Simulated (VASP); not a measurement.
# Lu2C (R-3m) in VASP: single point with PBEsol

Aim: the single point of Lu2C with PBEsol.

Everything below comes from runs of VASP 6.6.1. Logs are shortened: lines on timing, memory, paths and dates and some standing lists are left out, and cuts for length are marked.

## (1) The cell of the first run

Symmetry: R-3m, No. 166, trigonal system. The conventional cell has a = 3.495 Å, b = 3.495 Å, c = 17.513 Å, α = 90.00°, β = 90.00°, γ = 120.00°. Lu (site symmetry 3m) has 3 C at 2.40 Å and 3 Lu at 3.29 Å within 3.3 Å. Within 3.2 Å of C (site symmetry -3m) lie 6 Lu at 2.40 Å.

## (2) Single point, PBEsol

Contents of INCAR:

```
PREC     = Accurate       # precision mode
ENCUT    = 520            # plane-wave cutoff, eV
EDIFF    = 1E-6           # SCF threshold, eV
ISMEAR   = -1             # smearing method
SIGMA    = 0.1            # smearing width, eV
LREAL    = False          # projectors in reciprocal space
LASPH    = True           # aspherical terms in the spheres
NELM     = 100            # most SCF steps
ALGO     = Fast           # electronic algorithm
ISIF     = 2              # what is computed and relaxed
LWAVE    = False          # write WAVECAR
LCHARG   = False          # write CHGCAR
GGA      = PS             # functional
NBANDS   = 34             # bands
```

Contents of KPOINTS:

```
regular mesh
0
Gamma
  8 8 8
```

Contents of POSCAR:

```
Lu2C
1.0
    1.7473000000      1.0088000000      5.8377000000
   -1.7473000000      1.0088000000      5.8377000000
    0.0000000000     -2.0176000000      5.8377000000
Lu C
2 1
Direct
    0.2408000000      0.2408000000      0.2408000000
    0.7592000000      0.7592000000      0.7592000000
    0.5000000000      0.5000000000      0.5000000000
```

Potentials or basis: VASP PAW PBE potentials, release 64 (Lu, C).

Launch:

```sh
cat potpaw_PBE.64/Lu/POTCAR potpaw_PBE.64/C/POTCAR > POTCAR
mpirun -np 1 vasp_std > vasp.out
```

OUTCAR:

```text
PREC = Accurate
   ENCUT = 520
   EDIFF = 1E-6
   ISMEAR = -1
   LREAL = False
   LASPH = True
   NELM = 100
   ISIF = 2
   GGA = PS

 ion  position               nearest neighbor table
   1  0.241  0.241  0.241-   3 2.40   3 2.40   3 2.40   2 3.29   2 3.29   2 3.29
   2  0.759  0.759  0.759-   3 2.40   3 2.40   3 2.40   1 3.29   1 3.29   1 3.29
   3  0.500  0.500  0.500-   1 2.40   2 2.40   1 2.40   1 2.40   2 2.40   2 2.40

  LATTYP: Found a trigonal (rhomboedric) cell.
 ALAT       =     6.1765262098
 COS(alpha) =     0.8399423736

  Lattice vectors:

 A1 = (   1.7473000000,   1.0088000000,   5.8377000000)
 A2 = (  -1.7473000000,   1.0088000000,   5.8377000000)
 A3 = (   0.0000000000,  -2.0176000000,   5.8377000000)

Analysis of symmetry for initial positions (statically):
=====================================================================
 Subroutine PRICEL returns:
 Original cell was already a primitive cell.

 Routine SETGRP: Setting up the symmetry group for a
 trigonal (rhombohedral) supercell.

 Subroutine GETGRP returns: Found 12 space group operations
 (whereof 12 operations were pure point group operations)
 out of a pool of 12 trial point group operations.

The static configuration has the point symmetry D_3d.

Analysis of symmetry for dynamics (positions and initial velocities):
=====================================================================
 Subroutine PRICEL returns:
 Original cell was already a primitive cell.

 Routine SETGRP: Setting up the symmetry group for a
 trigonal (rhombohedral) supercell.

 Subroutine GETGRP returns: Found 12 space group operations
 (whereof 12 operations were pure point group operations)
 out of a pool of 12 trial point group operations.

The dynamic configuration has the point symmetry D_3d.

 Subroutine INISYM returns: Found 12 space group operations
 (whereof 12 operations are pure point group operations),
 and found     1 'primitive' translations

----------------------------------------------------------------------------------------

                                     Primitive cell

  volume of cell :      61.7399

  direct lattice vectors                    reciprocal lattice vectors
     1.747300000  1.008800000  5.837700000     0.286155783  0.165212794  0.057100114
    -1.747300000  1.008800000  5.837700000    -0.286155783  0.165212794  0.057100114
     0.000000000 -2.017600000  5.837700000     0.000000000 -0.330425588  0.057100114

  length of vectors
     6.176526210  6.176526210  6.176524188     0.335321969  0.335321969  0.335322967

  position of ions in fractional coordinates (direct lattice)
     0.240800000  0.240800000  0.240800000
     0.759200000  0.759200000  0.759200000
     0.500000000  0.500000000  0.500000000

  ion indices of the primitive-cell ions
   primitive index   ion index
                 1           1
                 2           2
                 3           3

----------------------------------------------------------------------------------------

 KPOINTS: regular mesh

Automatic generation of k-mesh.
 Grid dimensions read from file:
 generate k-points for:    8    8    8

 Generating k-lattice:

  Cartesian coordinates                     Fractional coordinates (reciprocal lattice)
     0.035769473  0.020651599  0.007137514     0.125000000  0.000000000  0.000000000
    -0.035769473  0.020651599  0.007137514     0.000000000  0.125000000  0.000000000
     0.000000000 -0.041303199  0.007137514     0.000000000  0.000000000  0.125000000

  Length of vectors
     0.041915246  0.041915246  0.041915371

  Shift w.r.t. Gamma in fractional coordinates (k-lattice)
     0.000000000  0.000000000  0.000000000

 Subroutine IBZKPT returns following result:
 ===========================================

 Found     65 irreducible k-points:

 Following reciprocal coordinates:
            Coordinates               Weight
  0.000000  0.000000  0.000000      1.000000
  0.125000  0.000000 -0.000000      6.000000
  0.250000  0.000000 -0.000000      6.000000
  0.375000  0.000000 -0.000000      6.000000
  0.500000  0.000000 -0.000000      3.000000
  0.125000  0.125000 -0.000000      6.000000
[... 16 lines left out ...]
  0.250000  0.125000  0.125000      6.000000
  0.375000  0.125000  0.125000      6.000000
 [... further k-points ...]
   k-points           NKPTS =     65   k-points in BZ     NKDIM =     65   number of bands    NBANDS=     34
   number of dos      NEDOS =    301   number of ions     NIONS =      3
   total plane-waves  NPLWV = 110592
   dimension x,y,z NGX =    48 NGY =   48 NGZ =   48
   dimension x,y,z NGXF=    96 NGYF=   96 NGZF=   96
   ions per type =               2   1
   NGX,Y,Z   is equivalent  to a cutoff of  12.92, 12.92, 12.92 a.u.
   NGXF,Y,Z  is equivalent  to a cutoff of  25.84, 25.84, 25.84 a.u.
 SYSTEM =  unknown system
   PREC   = accura    normal or accurate (medium, high low for compatibility)
   ISTART =      0    job   : 0-new  1-cont  2-samecut
   ICHARG =      2    charge: 1-file 2-atom 10-const
   ISPIN  =      1    spin polarized calculation?
   LNONCOLLINEAR =      F non collinear calculations
   LSORBIT =      F    spin-orbit coupling
   LASPH  =      T    aspherical Exc in radial PAW
   ENCUT  =  520.0 eV  38.22 Ry    6.18 a.u.  11.48 11.48 11.48*2*pi/ulx,y,z
   NELM   =    100;   NELMIN=  2; NELMDL= -5     # of ELM steps
   EDIFF  = 0.1E-05   stopping-criterion for ELM
   LREAL  =      F    real-space projection
   EDIFFG = 0.1E-04   stopping-criterion for IOM
   NSW    =      0    number of steps for IOM
   IBRION =     -1    ionic relax: 0-MD 1-quasi-New 2-CG
   NFREE  =      0    steps in history (QN), initial steepest desc. (CG)
   ISIF   =      2    stress and relaxation
   ISYM   =      2    0-nonsym 1-usesym 2-fastsym
   POTIM  = 0.5000    time-step for ionic-motion
   TEBEG  =    0.0;   TEEND  =   0.0 temperature during run
   PSTRESS=    0.0 pullay stress
   NELECT =      54.0000    total number of electrons
   NUPDOWN=      -1.0000    fix difference up-down
   EMIN   =  10.00;   EMAX   =-10.00  energy-range for DOS
   EFERMI =   0.00;   METHOD = LEGACY
   ISMEAR =    -1;   SIGMA  =   0.10  broadening in eV -4-tet -1-fermi 0-gaus
   EFERMI_NEDOS =   21; number of points for ismear=-14 and -15
   IALGO  =     68    algorithm
   IMIX   =      4    mixing-type and parameters
     AMIX     =   0.40;   BMIX     =  1.00
     AMIX_MAG =   1.60;   BMIX_MAG =  1.00
  volume/ion in A,a.u.               =      20.58       138.88
  Fermi-wavevector in a.u.,A,eV,Ry     =   1.565612  2.958578 33.349810  2.451142
  Thomas-Fermi vector in A             =   2.668063
   LORBIT       =      0    0 simple, 1 ext, 2 COOP (PROOUT), +10 PAW based schemes
   GGA     = PS    functional components
   LHFCALC =     F    Hartree Fock is set to
   AEXX    =    0.0000 exact exchange contribution
   IVDW    =     0    specifies the selected vdW correction
   LEPSILON=     F    determine dielectric tensor
   LRPA    =     F    only Hartree local field effects (RPA)
 non-spin polarized calculation
 RMM-DIIS sequential band-by-band and
  energy-cutoff  :      520.00
  volume of cell :       61.74
 maximum number of plane-waves:      1707
 NGX is ok and might be reduce to    48
   NGX = 23   NGY = 23   NGZ = 23

 number of electron      53.9999998 magnetization

 Free energy of the ion-electron system (eV)
  ---------------------------------------------------
  ext. energy  EPLUGINS =         0.00000000
  ---------------------------------------------------
  free energy    TOTEN  =       -20.67334962 eV

  energy without entropy =      -20.60597943  energy(sigma->0) =      -20.63966452

 E-fermi :   2.3684     XC(G=0): -11.1075

 val. band max:        2.3027024720   @ k =  -0.3750  -0.3750   0.2500
 cond. band min:       2.3809103235   @ k =  -0.1250   0.5000   0.1250
 fundamental gap:      0.0782078515
 Fermi energy:         2.3683830709

 k-point     1 :       0.0000    0.0000    0.0000
  band No.  band energies     occupation
      1     -53.1137      2.00000
      2     -53.0799      2.00000
      3     -24.1120      2.00000
      4     -23.6647      2.00000
      5     -23.6646      2.00000
      6     -23.5963      2.00000
[... 26 lines left out ...]
     33       7.2068      0.00000
     34       8.3030      0.00000

 k-point     2 :       0.1250    0.0000   -0.0000
  band No.  band energies     occupation
      1     -53.1099      2.00000
      2     -53.0784      2.00000
      3     -24.0900      2.00000
      4     -23.7295      2.00000
      5     -23.6817      2.00000
      6     -23.6502      2.00000
[... 26 lines left out ...]
     33       7.4490      0.00000
     34       8.4456      0.00000

 k-point     3 :       0.2500    0.0000   -0.0000
  band No.  band energies     occupation
      1     -53.1002      2.00000
      2     -53.0755      2.00000
      3     -24.0427      2.00000
      4     -23.8710      2.00000
      5     -23.7651      2.00000
      6     -23.7213      2.00000
[... 26 lines left out ...]
     33       7.4547      0.00000
     34       8.4697      0.00000

 k-point     4 :       0.3750    0.0000   -0.0000
  band No.  band energies     occupation
      1     -53.0892      2.00000
      2     -53.0739      2.00000
      3     -24.0529      2.00000
      4     -23.9869      2.00000
      5     -23.8157      2.00000
      6     -23.7594      2.00000
[... 26 lines left out ...]
     33       8.4214      0.00000
     34       8.7088      0.00000

 k-point     5 :       0.5000    0.0000   -0.0000
  band No.  band energies     occupation
      1     -53.0833      2.00000
      2     -53.0745      2.00000
      3     -24.0945      2.00000
      4     -24.0237      2.00000
      5     -23.7861      2.00000
      6     -23.7749      2.00000
[... 621 lines left out ...]
 k-point    22 :       0.1250    0.1250    0.1250
  band No.  band energies     occupation
      1     -53.1132      2.00000
      2     -53.0803      2.00000
      3     -24.1005      2.00000
      4     -23.6635      2.00000
      5     -23.6634      2.00000
      6     -23.5987      2.00000
[... 26 lines left out ...]
     33       7.2150      0.00000
     34       7.7623      0.00000

 k-point    23 :       0.2500    0.1250    0.1250
  band No.  band energies     occupation
      1     -53.1092      2.00000
      2     -53.0792      2.00000
      3     -24.0736      2.00000
      4     -23.7317      2.00000
      5     -23.6776      2.00000
      6     -23.6531      2.00000
[... 26 lines left out ...]
     33       7.3799      0.00000
     34       8.2213      0.00000

 k-point    24 :       0.3750    0.1250    0.1250
  band No.  band energies     occupation
      1     -53.0994      2.00000
      2     -53.0763      2.00000
      3     -24.0322      2.00000
      4     -23.8702      2.00000
      5     -23.7618      2.00000
      6     -23.7183      2.00000
[... 26 lines left out ...]
     33       7.7468      0.00000
     34       8.0181      0.00000

 [... further k-points ...]

------------------------ aborting loop because EDIFF is reached ----------------------------------------

  FORCE on cell =-STRESS in cart. coord.  units (eV):
  Direction    XX          YY          ZZ          XY          YZ          ZX
  --------------------------------------------------------------------------------------
  -------------------------------------------------------------------------------------
  Total       -0.9553458     -0.9553380     -0.5710232      0.0000000     -0.0000000      0.0000000
  in kB      -24.7916595    -24.7914568    -14.8183128      0.0000000     -0.0000000      0.0000000
  external PRESSURE =     -21.4671430 kB  Pullay stress =       0.0000000 kB

 VOLUME and BASIS-vectors are now :
 -----------------------------------------------------------------------------
  energy-cutoff  :      520.00
  volume of cell :       61.74
      direct lattice vectors                 reciprocal lattice vectors
     1.747300000  1.008800000  5.837700000     0.286155783  0.165212794  0.057100114
    -1.747300000  1.008800000  5.837700000    -0.286155783  0.165212794  0.057100114
     0.000000000 -2.017600000  5.837700000     0.000000000 -0.330425588  0.057100114

 POSITION                                       TOTAL-FORCE (eV/Angst)
 -----------------------------------------------------------------------------------
      0.00000      0.00000      4.21715        -0.000000     -0.000000     -0.022495
      0.00000      0.00000     13.29595        -0.000000      0.000000      0.022495
      0.00000      0.00000      8.75655         0.000000      0.000000      0.000000
 -----------------------------------------------------------------------------------
    total drift:                                0.000000      0.000000     -0.000000

  FREE ENERGIE OF THE ION-ELECTRON SYSTEM (eV)
  ---------------------------------------------------
  free  energy   TOTEN  =       -20.6733496166 eV

  energy  without entropy=      -20.6059794269  energy(sigma->0) =      -20.63966452
```

Run time: 11 min. Hardware: 1 thread of Intel Xeon 6975P-C (Granite Rapids), shared host; peak memory 0.43 GiB.

What came out:

| Item | Value |
| --- | --- |
| Free energy | -20.6733 eV |
| Pressure | -2.1 GPa |
| Largest force | 0.022 eV/Å |
| Band gap on the k mesh | zero (bands 27 and 28 overlap by 0.23 eV) |

Forces on the atoms (eV/Å):
```
Lu   0.000  0.000 -0.022
Lu   0.000  0.000  0.022
C    0.000  0.000  0.000
```

Levels at points of the mesh, in eV from the Fermi level:
| k point | band 25 | band 26 | band 27 | band 28 | band 29 | band 30 |
| --- | --- | --- | --- | --- | --- | --- |
| (0.00, 0.00, 0.00) | -2.24 | -1.27 | -1.27 | 2.52 | 2.52 | 2.66 |
| (0.50, 0.00, 0.00) | -1.69 | -1.15 | -0.34 | -0.10 | 0.84 | 4.08 |
| (0.50, 0.50, 0.00) | -1.60 | -1.26 | -0.37 | -0.19 | 1.48 | 4.10 |
| (0.50, 0.50, 0.50) | -1.19 | -1.19 | -0.66 | 1.13 | 2.77 | 2.77 |

Caveat: the PAW data sets were made with another functional, which shifts forces and pressure a little; spin-orbit coupling is left out, which moves the levels of the heavy elements.
